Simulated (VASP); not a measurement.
# A VASP study of Nb2Cu3O8 (LDA): structure first, properties next, part 5 of 6

Aim: relax Nb2Cu3O8 with LDA, compute its properties on that cell and hold them against experiment. The start is a computed cell from the Materials Project.

VASP 6.6.1; LDA, no spin polarisation; plane waves and PAW (Nb_sv, Cu, O).

Still holding for the runs below: This run has no spin polarisation, although Cu can carry a moment. Its electron count is odd, so without a moment it is a metal by construction. The k-mesh is coarse for a metal. Oxides and halides of Cu are often magnetic insulators, and a metal at this level, without U or exact exchange, may be an artefact.

So far. Step 6 (Band structure (LDA)): There is no gap at this level. Step 7 (Total and projected DOS (LDA)): The finer mesh and the other smearing move the Fermi level by +0.00 eV from the 5×5×4 run, a small shift, which tests the Fermi level alone. Of the states within 0.3 eV of the Fermi level, the largest shares in the PAW spheres are Cu d 53 %, O p 29 % and Nb d 6 %. The rest lies in smaller channels or between the spheres.

**8. Field gradients at the nuclei (LDA)**

Field gradients probe how far the charge around each nucleus departs from cubic symmetry; LASPH keeps the non-spherical terms inside the spheres.

Input file INCAR:

```
SYSTEM = Nb2Cu3O8
PREC = Accurate
ENCUT = 520
EDIFF = 1E-07
NELM = 100
ISMEAR = 0
SIGMA = 0.05
LREAL = .FALSE.
ALGO = Normal
GGA = CA
NBANDS = 66
LASPH = .TRUE.
LORBIT = 11
LWAVE = .FALSE.
LCHARG = .FALSE.
KPAR = 8
LEFG = .TRUE.
```

Input file POSCAR:

```
Nb2Cu3O8
1.0
    5.1697097162      0.0199800688     -0.0561104239
    2.1717378808      4.9275240061     -0.0161874617
    0.8142109711      1.4986574467      5.5905710105
Nb Cu O
2 3 8
Direct
    0.7788700959      0.4633087257      0.3486995429
    0.2211299041      0.5366912743      0.6513004571
    0.0000000000      0.0000000000      0.0000000000
    0.5454367150      0.9263163861      0.7603035232
    0.4545632850      0.0736836139      0.2396964768
    0.7636097295      0.8024417003      0.0907612954
    0.2363902705      0.1975582997      0.9092387046
    0.7404988084      0.2442264772      0.1693401742
    0.2595011916      0.7557735228      0.8306598258
    0.6376127278      0.2630545038      0.6394391332
    0.3623872722      0.7369454962      0.3605608668
    0.8262860872      0.6832949639      0.5987529352
    0.1737139128      0.3167050361      0.4012470648
```

Input file KPOINTS:

```
Automatic mesh
0
Gamma
5 5 4
0 0 0
```

The projector-augmented-wave data sets are Nb_sv, Cu and O (LDA family, release 64).

Command:

```console
$ mpirun -np 8 vasp_std
```

Output:

```text
[... set-up lines as in an earlier step ...]
 entering main loop
       N       E                     dE             d eps       ncg     rms          rms(c)
[... 15 cycles as in an earlier step ...]
DAV:  16    -0.104084820130E+03    0.51873E-03   -0.41162E-03 11216   0.525E-01    0.181E-02
DAV:  17    -0.104084790051E+03    0.30079E-04   -0.65305E-04 11576   0.201E-01    0.125E-01
DAV:  18    -0.104084732490E+03    0.57561E-04   -0.32177E-04 11352   0.162E-01    0.281E-02
DAV:  19    -0.104084719973E+03    0.12517E-04   -0.11262E-05 10728   0.458E-02    0.302E-02
DAV:  20    -0.104084718125E+03    0.18480E-05   -0.40462E-06  8632   0.172E-02    0.206E-02
DAV:  21    -0.104084716203E+03    0.19217E-05   -0.28159E-06  6408   0.224E-02    0.110E-02
DAV:  22    -0.104084715528E+03    0.67549E-06   -0.12740E-06  6632   0.141E-02    0.517E-03
DAV:  23    -0.104084715508E+03    0.19134E-07   -0.35218E-07  6456   0.437E-03
ion   1
     0.0000000     0.0960779    -0.4021532     0.1075891     0.1234244    -0.0491580
     0.0000526     0.0960779    -0.4021532     0.1075891     0.1234244    -0.0491580
     0.0000725     0.0960780    -0.4021532     0.1075891     0.1234244    -0.0491579
     0.0000998     0.0960780    -0.4021532     0.1075891     0.1234244    -0.0491579
     0.0001375     0.0960780    -0.4021532     0.1075890     0.1234244    -0.0491579

     0.0000000     8.4526477   -39.3435450   -19.5611263   -17.0429085    23.8148499
     0.0000526     8.4526917   -39.3402191   -19.5599188   -17.0414013    23.8133690
     0.0000725     8.4527402   -39.3384033   -19.5592852   -17.0405808    23.8125880
     0.0000998     8.4528331   -39.3354873   -19.5582834   -17.0392647    23.8113506
     0.0001375     8.4530066   -39.3308256   -19.5567081   -17.0371630    23.8094006

ion   2
     0.0000000     0.0960779    -0.4021532     0.1075891     0.1234244    -0.0491580
     0.0000526     0.0960779    -0.4021532     0.1075891     0.1234244    -0.0491580
     0.0000725     0.0960780    -0.4021532     0.1075891     0.1234244    -0.0491579
     0.0000998     0.0960780    -0.4021532     0.1075891     0.1234244    -0.0491579
     0.0001375     0.0960780    -0.4021532     0.1075890     0.1234244    -0.0491579

     0.0000000     8.4526477   -39.3435450   -19.5611263   -17.0429085    23.8148499
     0.0000526     8.4526917   -39.3402191   -19.5599188   -17.0414013    23.8133690
     0.0000725     8.4527402   -39.3384033   -19.5592852   -17.0405808    23.8125880
     0.0000998     8.4528331   -39.3354873   -19.5582834   -17.0392647    23.8113506
     0.0001375     8.4530066   -39.3308256   -19.5567081   -17.0371630    23.8094006

ion   3
     0.0000000    -8.0154734   -14.6877967    15.2399126    23.8249623     3.6370216
     0.0000464    -8.0154732   -14.6877965    15.2399124    23.8249619     3.6370215
     0.0000639    -8.0154731   -14.6877964    15.2399122    23.8249616     3.6370215
     0.0000880    -8.0154730   -14.6877960    15.2399119    23.8249611     3.6370214
     0.0001211    -8.0154726   -14.6877953    15.2399112    23.8249600     3.6370213

     0.0000000   -17.2620257   -26.7860922    22.9361734    46.6971216    25.8576502
     0.0000464   -17.2630404   -26.7881362    22.9383687    46.7003459    25.8576782
     0.0000639   -17.2636404   -26.7893582    22.9396797    46.7022688    25.8576965
     0.0000880   -17.2646316   -26.7913845    22.9418527    46.7054545    25.8577276
     0.0001211   -17.2662607   -26.7947279    22.9454368    46.7107065    25.8577804

ion   4
     0.0000000     1.6168555   -10.6021195    10.7874886    17.0626166     6.6578287
     0.0000464     1.6168554   -10.6021194    10.7874885    17.0626164     6.6578286
     0.0000639     1.6168554   -10.6021192    10.7874883    17.0626162     6.6578286
     0.0000880     1.6168554   -10.6021190    10.7874881    17.0626158     6.6578284
     0.0001211     1.6168553   -10.6021185    10.7874876    17.0626151     6.6578281

     0.0000000     8.5599744   -29.3771826    24.2010394    54.1957343    26.1089880
     0.0000464     8.5600424   -29.3783267    24.2023763    54.1974575    26.1095297
     0.0000639     8.5600725   -29.3790062    24.2031808    54.1984911    26.1098494
     0.0000880     8.5601163   -29.3801302    24.2045179    54.2002069    26.1103772
     0.0001211     8.5601786   -29.3819804    24.2067292    54.2030414    26.1112441

ion   5
     0.0000000     1.6168555   -10.6021195    10.7874886    17.0626166     6.6578287
     0.0000464     1.6168554   -10.6021194    10.7874885    17.0626164     6.6578286
     0.0000639     1.6168554   -10.6021192    10.7874883    17.0626162     6.6578286
     0.0000880     1.6168554   -10.6021190    10.7874881    17.0626158     6.6578284
     0.0001211     1.6168553   -10.6021185    10.7874876    17.0626151     6.6578281

     0.0000000     8.5599744   -29.3771826    24.2010394    54.1957343    26.1089880
     0.0000464     8.5600424   -29.3783267    24.2023763    54.1974575    26.1095297
     0.0000639     8.5600725   -29.3790062    24.2031808    54.1984911    26.1098494
     0.0000880     8.5601163   -29.3801302    24.2045179    54.2002069    26.1103772
     0.0001211     8.5601786   -29.3819804    24.2067292    54.2030414    26.1112441

ion   6
     0.0000000    -2.9078401    -6.9332733     3.9018071     9.0972222    -8.2455441
     0.0000293    -2.9078401    -6.9332732     3.9018071     9.0972222    -8.2455441
     0.0000403    -2.9078401    -6.9332732     3.9018071     9.0972221    -8.2455440
     0.0000555    -2.9078401    -6.9332731     3.9018070     9.0972220    -8.2455439
     0.0000765    -2.9078400    -6.9332730     3.9018070     9.0972218    -8.2455437

     0.0000000   -10.0341840   -17.5086048    11.1495716    28.4247150   -23.6889576
     0.0000293   -10.0341813   -17.5086008    11.1495688    28.4247078   -23.6889518
     0.0000403   -10.0341795   -17.5085982    11.1495670    28.4247030   -23.6889479
     0.0000555   -10.0341765   -17.5085937    11.1495639    28.4246947   -23.6889413
     0.0000765   -10.0341714   -17.5085861    11.1495587    28.4246809   -23.6889303

ion   7
     0.0000000    -2.9078401    -6.9332733     3.9018071     9.0972222    -8.2455441
     0.0000293    -2.9078401    -6.9332732     3.9018071     9.0972222    -8.2455441
     0.0000403    -2.9078401    -6.9332732     3.9018071     9.0972221    -8.2455440
     0.0000555    -2.9078401    -6.9332731     3.9018070     9.0972220    -8.2455439
     0.0000765    -2.9078400    -6.9332730     3.9018070     9.0972218    -8.2455437

     0.0000000   -10.0341840   -17.5086048    11.1495716    28.4247150   -23.6889576
     0.0000293   -10.0341813   -17.5086008    11.1495688    28.4247078   -23.6889518
     0.0000403   -10.0341795   -17.5085982    11.1495670    28.4247030   -23.6889479
     0.0000555   -10.0341765   -17.5085937    11.1495639    28.4246947   -23.6889413
     0.0000765   -10.0341714   -17.5085861    11.1495587    28.4246809   -23.6889303

ion   8
     0.0000000     9.6666090    -6.0421145     4.6617749    11.0891730    -4.6321479
     0.0000293     9.6666089    -6.0421144     4.6617748    11.0891729    -4.6321478
     0.0000403     9.6666089    -6.0421144     4.6617748    11.0891728    -4.6321478
     0.0000555     9.6666088    -6.0421143     4.6617747    11.0891727    -4.6321477
     0.0000765     9.6666086    -6.0421141     4.6617746    11.0891724    -4.6321476

     0.0000000    26.2735332   -22.3248245    15.3135694    32.4274788   -12.6378771
     0.0000293    26.2735270   -22.3248184    15.3135654    32.4274708   -12.6378741
     0.0000403    26.2735229   -22.3248143    15.3135628    32.4274654   -12.6378721
     0.0000555    26.2735158   -22.3248073    15.3135582    32.4274563   -12.6378687
     0.0000765    26.2735039   -22.3247956    15.3135506    32.4274410   -12.6378630

ion   9
     0.0000000     9.6666090    -6.0421145     4.6617749    11.0891730    -4.6321479
     0.0000293     9.6666089    -6.0421144     4.6617748    11.0891729    -4.6321478
     0.0000403     9.6666089    -6.0421144     4.6617748    11.0891728    -4.6321478
     0.0000555     9.6666088    -6.0421143     4.6617747    11.0891727    -4.6321477
     0.0000765     9.6666086    -6.0421141     4.6617746    11.0891724    -4.6321476

     0.0000000    26.2735332   -22.3248245    15.3135694    32.4274788   -12.6378771
     0.0000293    26.2735270   -22.3248184    15.3135654    32.4274708   -12.6378741
     0.0000403    26.2735229   -22.3248143    15.3135628    32.4274654   -12.6378721
     0.0000555    26.2735158   -22.3248073    15.3135582    32.4274563   -12.6378687
     0.0000765    26.2735039   -22.3247956    15.3135506    32.4274410   -12.6378630

ion  10
     0.0000000    -6.8651474     8.6096939     6.2224082    -2.0540499    -0.0306039
     0.0000293    -6.8651474     8.6096938     6.2224082    -2.0540499    -0.0306039
     0.0000403    -6.8651473     8.6096937     6.2224081    -2.0540499    -0.0306039
     0.0000555    -6.8651472     8.6096936     6.2224081    -2.0540499    -0.0306039
     0.0000765    -6.8651471     8.6096934     6.2224079    -2.0540499    -0.0306039

     0.0000000   -19.3437186    27.2393698    18.4095873    -2.4857464    -0.3958679
     0.0000293   -19.3437140    27.2393628    18.4095827    -2.4857462    -0.3958678
     0.0000403   -19.3437109    27.2393581    18.4095796    -2.4857461    -0.3958677
     0.0000555   -19.3437055    27.2393502    18.4095744    -2.4857460    -0.3958675
     0.0000765   -19.3436966    27.2393368    18.4095657    -2.4857457    -0.3958673

ion  11
     0.0000000    -6.8651474     8.6096939     6.2224082    -2.0540499    -0.0306039
     0.0000293    -6.8651474     8.6096938     6.2224082    -2.0540499    -0.0306039
     0.0000403    -6.8651473     8.6096937     6.2224081    -2.0540499    -0.0306039
     0.0000555    -6.8651472     8.6096936     6.2224081    -2.0540499    -0.0306039
     0.0000765    -6.8651471     8.6096934     6.2224079    -2.0540499    -0.0306039

     0.0000000   -19.3437186    27.2393698    18.4095873    -2.4857464    -0.3958679
     0.0000293   -19.3437140    27.2393628    18.4095827    -2.4857462    -0.3958678
     0.0000403   -19.3437109    27.2393581    18.4095796    -2.4857461    -0.3958677
     0.0000555   -19.3437055    27.2393502    18.4095744    -2.4857460    -0.3958675
     0.0000765   -19.3436966    27.2393368    18.4095657    -2.4857457    -0.3958673

ion  12
     0.0000000     6.9049404    -8.1119738    -1.4030022     5.4919554    10.3332300
     0.0000293     6.9049404    -8.1119738    -1.4030022     5.4919554    10.3332299
     0.0000403     6.9049403    -8.1119737    -1.4030022     5.4919554    10.3332299
     0.0000555     6.9049402    -8.1119736    -1.4030022     5.4919553    10.3332298
     0.0000765     6.9049400    -8.1119734    -1.4030022     5.4919552    10.3332295

     0.0000000    22.7972356   -27.1011588    -2.0086966    14.7784136    28.7881183
     0.0000293    22.7972296   -27.1011517    -2.0086964    14.7784101    28.7881114
     0.0000403    22.7972256   -27.1011470    -2.0086963    14.7784078    28.7881068
     0.0000555    22.7972189   -27.1011388    -2.0086960    14.7784038    28.7880989
     0.0000765    22.7972074   -27.1011252    -2.0086956    14.7783972    28.7880857

ion  13
     0.0000000     6.9049404    -8.1119738    -1.4030022     5.4919554    10.3332300
     0.0000293     6.9049404    -8.1119738    -1.4030022     5.4919554    10.3332299
     0.0000403     6.9049403    -8.1119737    -1.4030022     5.4919554    10.3332299
     0.0000555     6.9049402    -8.1119736    -1.4030022     5.4919553    10.3332298
     0.0000765     6.9049400    -8.1119734    -1.4030022     5.4919552    10.3332295

     0.0000000    22.7972356   -27.1011588    -2.0086966    14.7784136    28.7881183
     0.0000293    22.7972296   -27.1011517    -2.0086964    14.7784101    28.7881114
     0.0000403    22.7972256   -27.1011470    -2.0086963    14.7784078    28.7881068
     0.0000555    22.7972189   -27.1011388    -2.0086960    14.7784038    28.7880989
     0.0000765    22.7972074   -27.1011252    -2.0086956    14.7783972    28.7880857

   1 F= -.10408472E+03 E0= -.10407983E+03  d E =-.977728E-02
```

Run time: 1.9 min. Hardware: 8 MPI ranks of Intel Xeon Platinum 8259CL at 2.50GHz (Skylake/Cascade Lake), shared host; peak memory 4.1 GiB.

OUTCAR, selected parts (step 8):

```text
   NELECT =     107.0000    total number of electrons

 E-fermi :   5.4186

 k-point     1 :       0.0000    0.0000    0.0000
  band No.  band energies     occupation
    ...
     50       4.3467      2.00000
     51       4.7720      2.00000
     52       5.0360      2.00000
     53       5.2758      1.99995
     54       5.3685      1.84381
     55       5.5211      0.00375
     56       7.9243      0.00000
     57       8.1797      0.00000
     58       8.4014      0.00000
     59       8.4502      0.00000
    ...

  Total        0.0394333      0.0453839      0.0666370     -0.0039494      0.0260011      0.0139600
  in kB        0.4438653      0.5108455      0.7500730     -0.0444544      0.2926715      0.1571357
  external PRESSURE =       0.5682613 kB  Pullay stress =       0.0000000 kB

 POSITION                                       TOTAL-FORCE (eV/Angst)
 -----------------------------------------------------------------------------------
      5.31663      2.82111      1.89823         0.000839     -0.000959      0.001866
      2.83903      3.62505      3.62005        -0.000839      0.000959     -0.001866
      0.00000      0.00000      0.00000         0.000000      0.000000     -0.000000
      5.45051      5.71478      4.20493         0.004712     -0.000789     -0.000658
      2.70515      0.73138      1.31334        -0.004712      0.000789      0.000658
      5.76423      4.10533      0.45157         0.000757     -0.005611      0.003891
      2.39143      2.34083      5.06670        -0.000757      0.005611     -0.003891
      4.49644      1.47201      0.90121        -0.003498      0.000444      0.003092
      3.65922      4.97415      4.61707         0.003498     -0.000444     -0.003092
      4.38820      2.26725      3.53479         0.001810      0.004967     -0.001167
      3.76746      4.17891      1.98348        -0.001810     -0.004967      0.001167
      6.24311      4.28079      3.28995         0.000501     -0.001765     -0.005726
      1.91255      2.16537      2.22833        -0.000501      0.001765      0.005726
 -----------------------------------------------------------------------------------
    total drift:                                0.000000     -0.000000      0.000000

  FREE ENERGIE OF THE ION-ELECTRON SYSTEM (eV)
  ---------------------------------------------------
  free  energy   TOTEN  =      -104.0847155084 eV

  energy  without entropy=     -104.0749382314  energy(sigma->0) =     -104.07982687

 Electric field gradients after diagonalization (V/A^2)
 (convention: |V_zz| > |V_xx| > |V_yy|)
----------------------------------------------------------------------
 ion       V_xx      V_yy      V_zz     asymmetry (V_yy - V_xx)/ V_zz
----------------------------------------------------------------------
   1     -51.717   -11.243    62.961       0.643
   2     -51.717   -11.243    62.961       0.643
   3      54.219    31.071   -85.289       0.271
   4      71.717    13.972   -85.689       0.674
   5      71.717    13.972   -85.689       0.674
   6     -45.461    -3.248    48.709       0.867
   7     -45.461    -3.248    48.709       0.867
   8     -44.952   -17.326    62.278       0.444
   9     -44.952   -17.326    62.278       0.444
  10      40.586     2.942   -43.528       0.865
  11      40.586     2.942   -43.528       0.865
  12     -40.074   -19.617    59.690       0.343
  13     -40.074   -19.617    59.690       0.343
----------------------------------------------------------------------

[... 8 parts as in an earlier step ...]

[... 9 further parts left out ...]
```

This step gave:

```yaml
bands: 66
irreducible_k_points: 51
free_energy_toten: -104.0847 eV
fermi_energy: 5.419 eV
pressure: 0.05683 GPa
```

Electric field gradients, by row:

```tsv
atom	Vxx (V/Å²)	Vyy (V/Å²)	Vzz (V/Å²)	asymmetry
Nb1	-51.72	-11.24	62.96	0.643
Nb2	-51.72	-11.24	62.96	0.643
Cu3	54.22	31.07	-85.29	0.271
Cu4	71.72	13.97	-85.69	0.674
Cu5	71.72	13.97	-85.69	0.674
O6	-45.46	-3.248	48.71	0.867
O7	-45.46	-3.248	48.71	0.867
O8	-44.95	-17.33	62.28	0.444
O9	-44.95	-17.33	62.28	0.444
O10	40.59	2.942	-43.53	0.865
O11	40.59	2.942	-43.53	0.865
O12	-40.07	-19.62	59.69	0.343
O13	-40.07	-19.62	59.69	0.343
```

The largest gradient, -85.69 V/Å², sits on Cu4 and like sites; times the quadrupole moment of a nucleus that has one, it gives the coupling that NMR and NQR see.

(Part 5 of 6 ends here.)

[Lines on the potential files, build, host, timing and source positions are cut from VASP's logs without a mark.]

[Logs are printed without paths, hosts, clocks, repeated set-up lines and the standing remarks that a program may print on its own settings, such as how far it seeks lower states.]

[Hosts, paths, dates, database ids (printed as entryN), source tags and the programs' standing remarks are cut or masked in the printed files.]

[A measured line is paired with the nearest computed mode of its activity, which favours agreement.]

[In band tables of VASP the shares of atoms and orbitals are scaled to a sum of 1 inside the atoms' spheres.]
